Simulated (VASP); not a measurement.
# TiW (Cmmm) in VASP: single point with PBEsol

Aim: the single point of TiW with PBEsol.

Everything below comes from runs of VASP 6.6.1. Logs are shortened: lines on timing, memory, paths and dates and some standing lists are left out, and cuts for length are marked.

### 1 The cell of the first run

Symmetry: Cmmm, No. 65, orthorhombic system. The conventional cell has a = 3.179 Å, b = 4.541 Å, c = 4.482 Å, α = 90.00°, β = 90.00°, γ = 90.00°. Around Ti (site symmetry mmm) lie 4 W at 2.75 Å and 4 Ti at 2.77 Å. Around W (site symmetry mmm) lie 4 Ti at 2.75 Å and 4 W at 2.77 Å.

The cell comes from a database or a generator and needn't be the stable form of this composition.

### 2 Single point, PBEsol

Contents of INCAR:

```
PREC = Accurate
ENCUT = 520
EDIFF = 1E-6
ISMEAR = 0
SIGMA = 0.1
LREAL = F
LASPH = T
NELM = 100
ALGO = Fast
ISIF = 2
LWAVE = F
LCHARG = F
GGA = PS
NBANDS = 20
```

Contents of KPOINTS:

```
Automatic mesh
0
Gamma
  16 16 10
```

Contents of POSCAR:

```
TiW
1.0
    1.5896932003     -2.2704402949      0.0000000000
    1.5896932003      2.2704402949      0.0000000000
    0.0000000000      0.0000000000      4.4817038673
Ti W
1 1
Direct
    0.0000000000      0.0000000000      0.0000000000
    0.5000000000      0.5000000000      0.5000000000
```

Potentials or basis: VASP PAW PBE potentials, release 64 (Ti_sv, W_sv).

On the command line:

```sh
$ cat potpaw_PBE.64/Ti_sv/POTCAR potpaw_PBE.64/W_sv/POTCAR > POTCAR
$ mpirun -np 1 vasp_std > vasp.out
```

OUTCAR:

```text
PREC = Accurate
   ENCUT = 520
   EDIFF = 1E-6
   ISMEAR = 0
   LREAL = F
   LASPH = T
   NELM = 100
   ISIF = 2
   GGA = PS

 ion  position               nearest neighbor table
   1  0.000  0.000  0.000-   2 2.75   2 2.75   2 2.75   2 2.75   2 3.19   2 3.19   2 3.19   2 3.19

   2  0.500  0.500  0.500-   1 2.75   1 2.75   1 2.75   1 2.75   1 3.19   1 3.19   1 3.19   1 3.19

  LATTYP: Found a base centered orthorhombic cell.
 ALAT       =     3.1793864006
 B/A-ratio  =     1.4282254554
 C/A-ratio  =     1.4096128317

  Lattice vectors:

 A1 = (   1.5896932003,  -2.2704402949,   0.0000000000)
 A2 = (   1.5896932003,   2.2704402949,   0.0000000000)
 A3 = (   0.0000000000,   0.0000000000,   4.4817038673)

Analysis of symmetry for initial positions (statically):
=====================================================================
 Subroutine PRICEL returns:
 Original cell was already a primitive cell.

 Routine SETGRP: Setting up the symmetry group for a
 base centered orthorhombic supercell.

 Subroutine GETGRP returns: Found  8 space group operations
 (whereof  8 operations were pure point group operations)
 out of a pool of  8 trial point group operations.

The static configuration has the point symmetry D_2h.

Analysis of symmetry for dynamics (positions and initial velocities):
=====================================================================
 Subroutine PRICEL returns:
 Original cell was already a primitive cell.

 Routine SETGRP: Setting up the symmetry group for a
 base centered orthorhombic supercell.

 Subroutine GETGRP returns: Found  8 space group operations
 (whereof  8 operations were pure point group operations)
 out of a pool of  8 trial point group operations.

The dynamic configuration has the point symmetry D_2h.

 Subroutine INISYM returns: Found  8 space group operations
 (whereof  8 operations are pure point group operations),
 and found     1 'primitive' translations

----------------------------------------------------------------------------------------

                                     Primitive cell

  volume of cell :      32.3517

  direct lattice vectors                    reciprocal lattice vectors
     1.589693200 -2.270440295  0.000000000     0.314526098 -0.220221602  0.000000000
     1.589693200  2.270440295  0.000000000     0.314526098  0.220221602  0.000000000
     0.000000000  0.000000000  4.481703867     0.000000000  0.000000000  0.223129423

  length of vectors
     2.771646371  2.771646371  4.481703867     0.383958619  0.383958619  0.223129423

[... 81 lines left out ...]
   LREAL  =      F    real-space projection
   EDIFFG = 0.1E-04   stopping-criterion for IOM
   NSW    =      0    number of steps for IOM
   IBRION =     -1    ionic relax: 0-MD 1-quasi-New 2-CG
   NFREE  =      0    steps in history (QN), initial steepest desc. (CG)
   ISIF   =      2    stress and relaxation
   ISYM   =      2    0-nonsym 1-usesym 2-fastsym
   POTIM  = 0.5000    time-step for ionic-motion
   TEBEG  =    0.0;   TEEND  =   0.0 temperature during run
   PSTRESS=    0.0 pullay stress
   NELECT =      26.0000    total number of electrons
   NUPDOWN=      -1.0000    fix difference up-down
   EMIN   =  10.00;   EMAX   =-10.00  energy-range for DOS
   EFERMI =   0.00;   METHOD = LEGACY
   ISMEAR =     0;   SIGMA  =   0.10  broadening in eV -4-tet -1-fermi 0-gaus
   EFERMI_NEDOS =   21; number of points for ismear=-14 and -15
   IALGO  =     68    algorithm
   IMIX   =      4    mixing-type and parameters
     AMIX     =   0.40;   BMIX     =  1.00
     AMIX_MAG =   1.60;   BMIX_MAG =  1.00
  volume/ion in A,a.u.               =      16.18       109.16
  Fermi-wavevector in a.u.,A,eV,Ry     =   1.522067  2.876290 31.520452  2.316688
  Thomas-Fermi vector in A             =   2.630697
   LORBIT       =      0    0 simple, 1 ext, 2 COOP (PROOUT), +10 PAW based schemes
   GGA     = PS    functional components
   LHFCALC =     F    Hartree Fock is set to
   AEXX    =    0.0000 exact exchange contribution
   IVDW    =     0    specifies the selected vdW correction
   LEPSILON=     F    determine dielectric tensor
   LRPA    =     F    only Hartree local field effects (RPA)
 non-spin polarized calculation
 RMM-DIIS sequential band-by-band and
 Gauss-broadening in eV      SIGMA  =   0.10
  energy-cutoff  :      520.00
  volume of cell :       32.35
 maximum number of plane-waves:       886
 NGX is ok and might be reduce to    24
   NGX = 11   NGY = 11   NGZ = 17

 number of electron      25.9999999 magnetization

 Free energy of the ion-electron system (eV)
  ---------------------------------------------------
  ext. energy  EPLUGINS =         0.00000000
  ---------------------------------------------------
  free energy    TOTEN  =       -22.18030681 eV

  energy without entropy =      -22.16572468  energy(sigma->0) =      -22.17301574

 E-fermi :   9.4523     XC(G=0): -12.8277

 val. band max:        9.4515657911   @ k =   0.4375   0.1875   0.5000
 cond. band min:       9.4527100692   @ k =   0.1875   0.1250   0.2000
 fundamental gap:      0.0011442780
 Fermi energy:         9.4523420471

 k-point     1 :       0.0000    0.0000    0.0000
  band No.  band energies     occupation
      1     -63.8886      2.00000
      2     -46.6545      2.00000
      3     -28.1741      2.00000
      4     -27.7531      2.00000
      5     -27.5722      2.00000
      6     -22.9030      2.00000
[... 541 lines left out ...]
     19      13.5918      0.00000
     20      14.9786      0.00000

 [... further k-points ...]

------------------------ aborting loop because EDIFF is reached ----------------------------------------

  FORCE on cell =-STRESS in cart. coord.  units (eV):
  Direction    XX          YY          ZZ          XY          YZ          ZX
  --------------------------------------------------------------------------------------
  -------------------------------------------------------------------------------------
  Total       -1.3466349     -1.3244551     -1.3204055      0.0000000      0.0000000      0.0000000
  in kB      -66.6904852    -65.5920583    -65.3915067      0.0000000      0.0000000      0.0000000
  external PRESSURE =     -65.8913501 kB  Pullay stress =       0.0000000 kB

 VOLUME and BASIS-vectors are now :
 -----------------------------------------------------------------------------
  energy-cutoff  :      520.00
  volume of cell :       32.35
      direct lattice vectors                 reciprocal lattice vectors
     1.589693200 -2.270440295  0.000000000     0.314526098 -0.220221602  0.000000000
     1.589693200  2.270440295  0.000000000     0.314526098  0.220221602  0.000000000
     0.000000000  0.000000000  4.481703867     0.000000000  0.000000000  0.223129423

 POSITION                                       TOTAL-FORCE (eV/Angst)
 -----------------------------------------------------------------------------------
      0.00000      0.00000      0.00000         0.000000      0.000000      0.000000
      1.58969      0.00000      2.24085         0.000000      0.000000      0.000000
 -----------------------------------------------------------------------------------
    total drift:                                0.000000      0.000000     -0.000000

  FREE ENERGIE OF THE ION-ELECTRON SYSTEM (eV)
  ---------------------------------------------------
  free  energy   TOTEN  =       -22.1803068125 eV

  energy  without entropy=      -22.1657246751  energy(sigma->0) =      -22.17301574
```

OSZICAR:

```text
N       E                     dE             d eps       ncg     rms          rms(c)
DAV:   1     0.272983803560E+03    0.27298E+03   -0.14743E+04 17576   0.158E+03
DAV:   2    -0.953435271518E+01   -0.28252E+03   -0.27637E+03 18316   0.459E+02
DAV:   3    -0.236683523021E+02   -0.14134E+02   -0.13729E+02 24092   0.995E+01
[... 23 lines left out ...]
RMM:  27    -0.221803013498E+02   -0.23343E-05   -0.26746E-05 18304   0.251E-02    0.137E-03
RMM:  28    -0.221803034000E+02   -0.20502E-05   -0.22952E-05 17300   0.214E-02    0.379E-04
RMM:  29    -0.221803047678E+02   -0.13678E-05   -0.15692E-05 15934   0.187E-02    0.528E-04
RMM:  30    -0.221803059840E+02   -0.12162E-05   -0.13898E-05 15667   0.171E-02    0.128E-03
RMM:  31    -0.221803068125E+02   -0.82843E-06   -0.99383E-06 15136   0.156E-02
   1 F= -.22180307E+02 E0= -.22173016E+02  d E =-.145821E-01
```

stdout:

```text
POSCAR found type information on POSCAR TiW
 POSCAR found :  2 types and       2 ions
 scaLAPACK will be used
 -----------------------------------------------------------------------------
|                                                                             |
|                                                                             |
|     You enforced a specific xc type in the INCAR file but a different       |
[... 21 lines left out ...]
WARNING in EDDRMM: call to ZHEGV failed, returncode =   8  4     19
WARNING in EDDRMM: call to ZHEGV failed, returncode =   8  4     14
WARNING in EDDRMM: call to ZHEGV failed, returncode =   6  3      9
WARNING in EDDRMM: call to ZHEGV failed, returncode =   8  4     18
WARNING in EDDRMM: call to ZHEGV failed, returncode =   6  3     18
WARNING in EDDRMM: call to ZHEGV failed, returncode =   6  3     14
WARNING in EDDRMM: call to ZHEGV failed, returncode =   8  4     15
```

It took 9.2 min on 1 thread of Intel Xeon Platinum 8259CL at 2.50GHz (Skylake/Cascade Lake), shared host; peak memory 0.39 GiB.

What came out:

| Property | Result |
| --- | --- |
| Free energy | -22.1803 eV |
| Pressure | -6.6 GPa |
| Band gap on the k mesh | none (metal or under the smearing width) |

Caveat: the PAW data sets were made with another functional, which shifts forces and pressure a little. Spin-orbit coupling is left out, which matters for the levels of W.
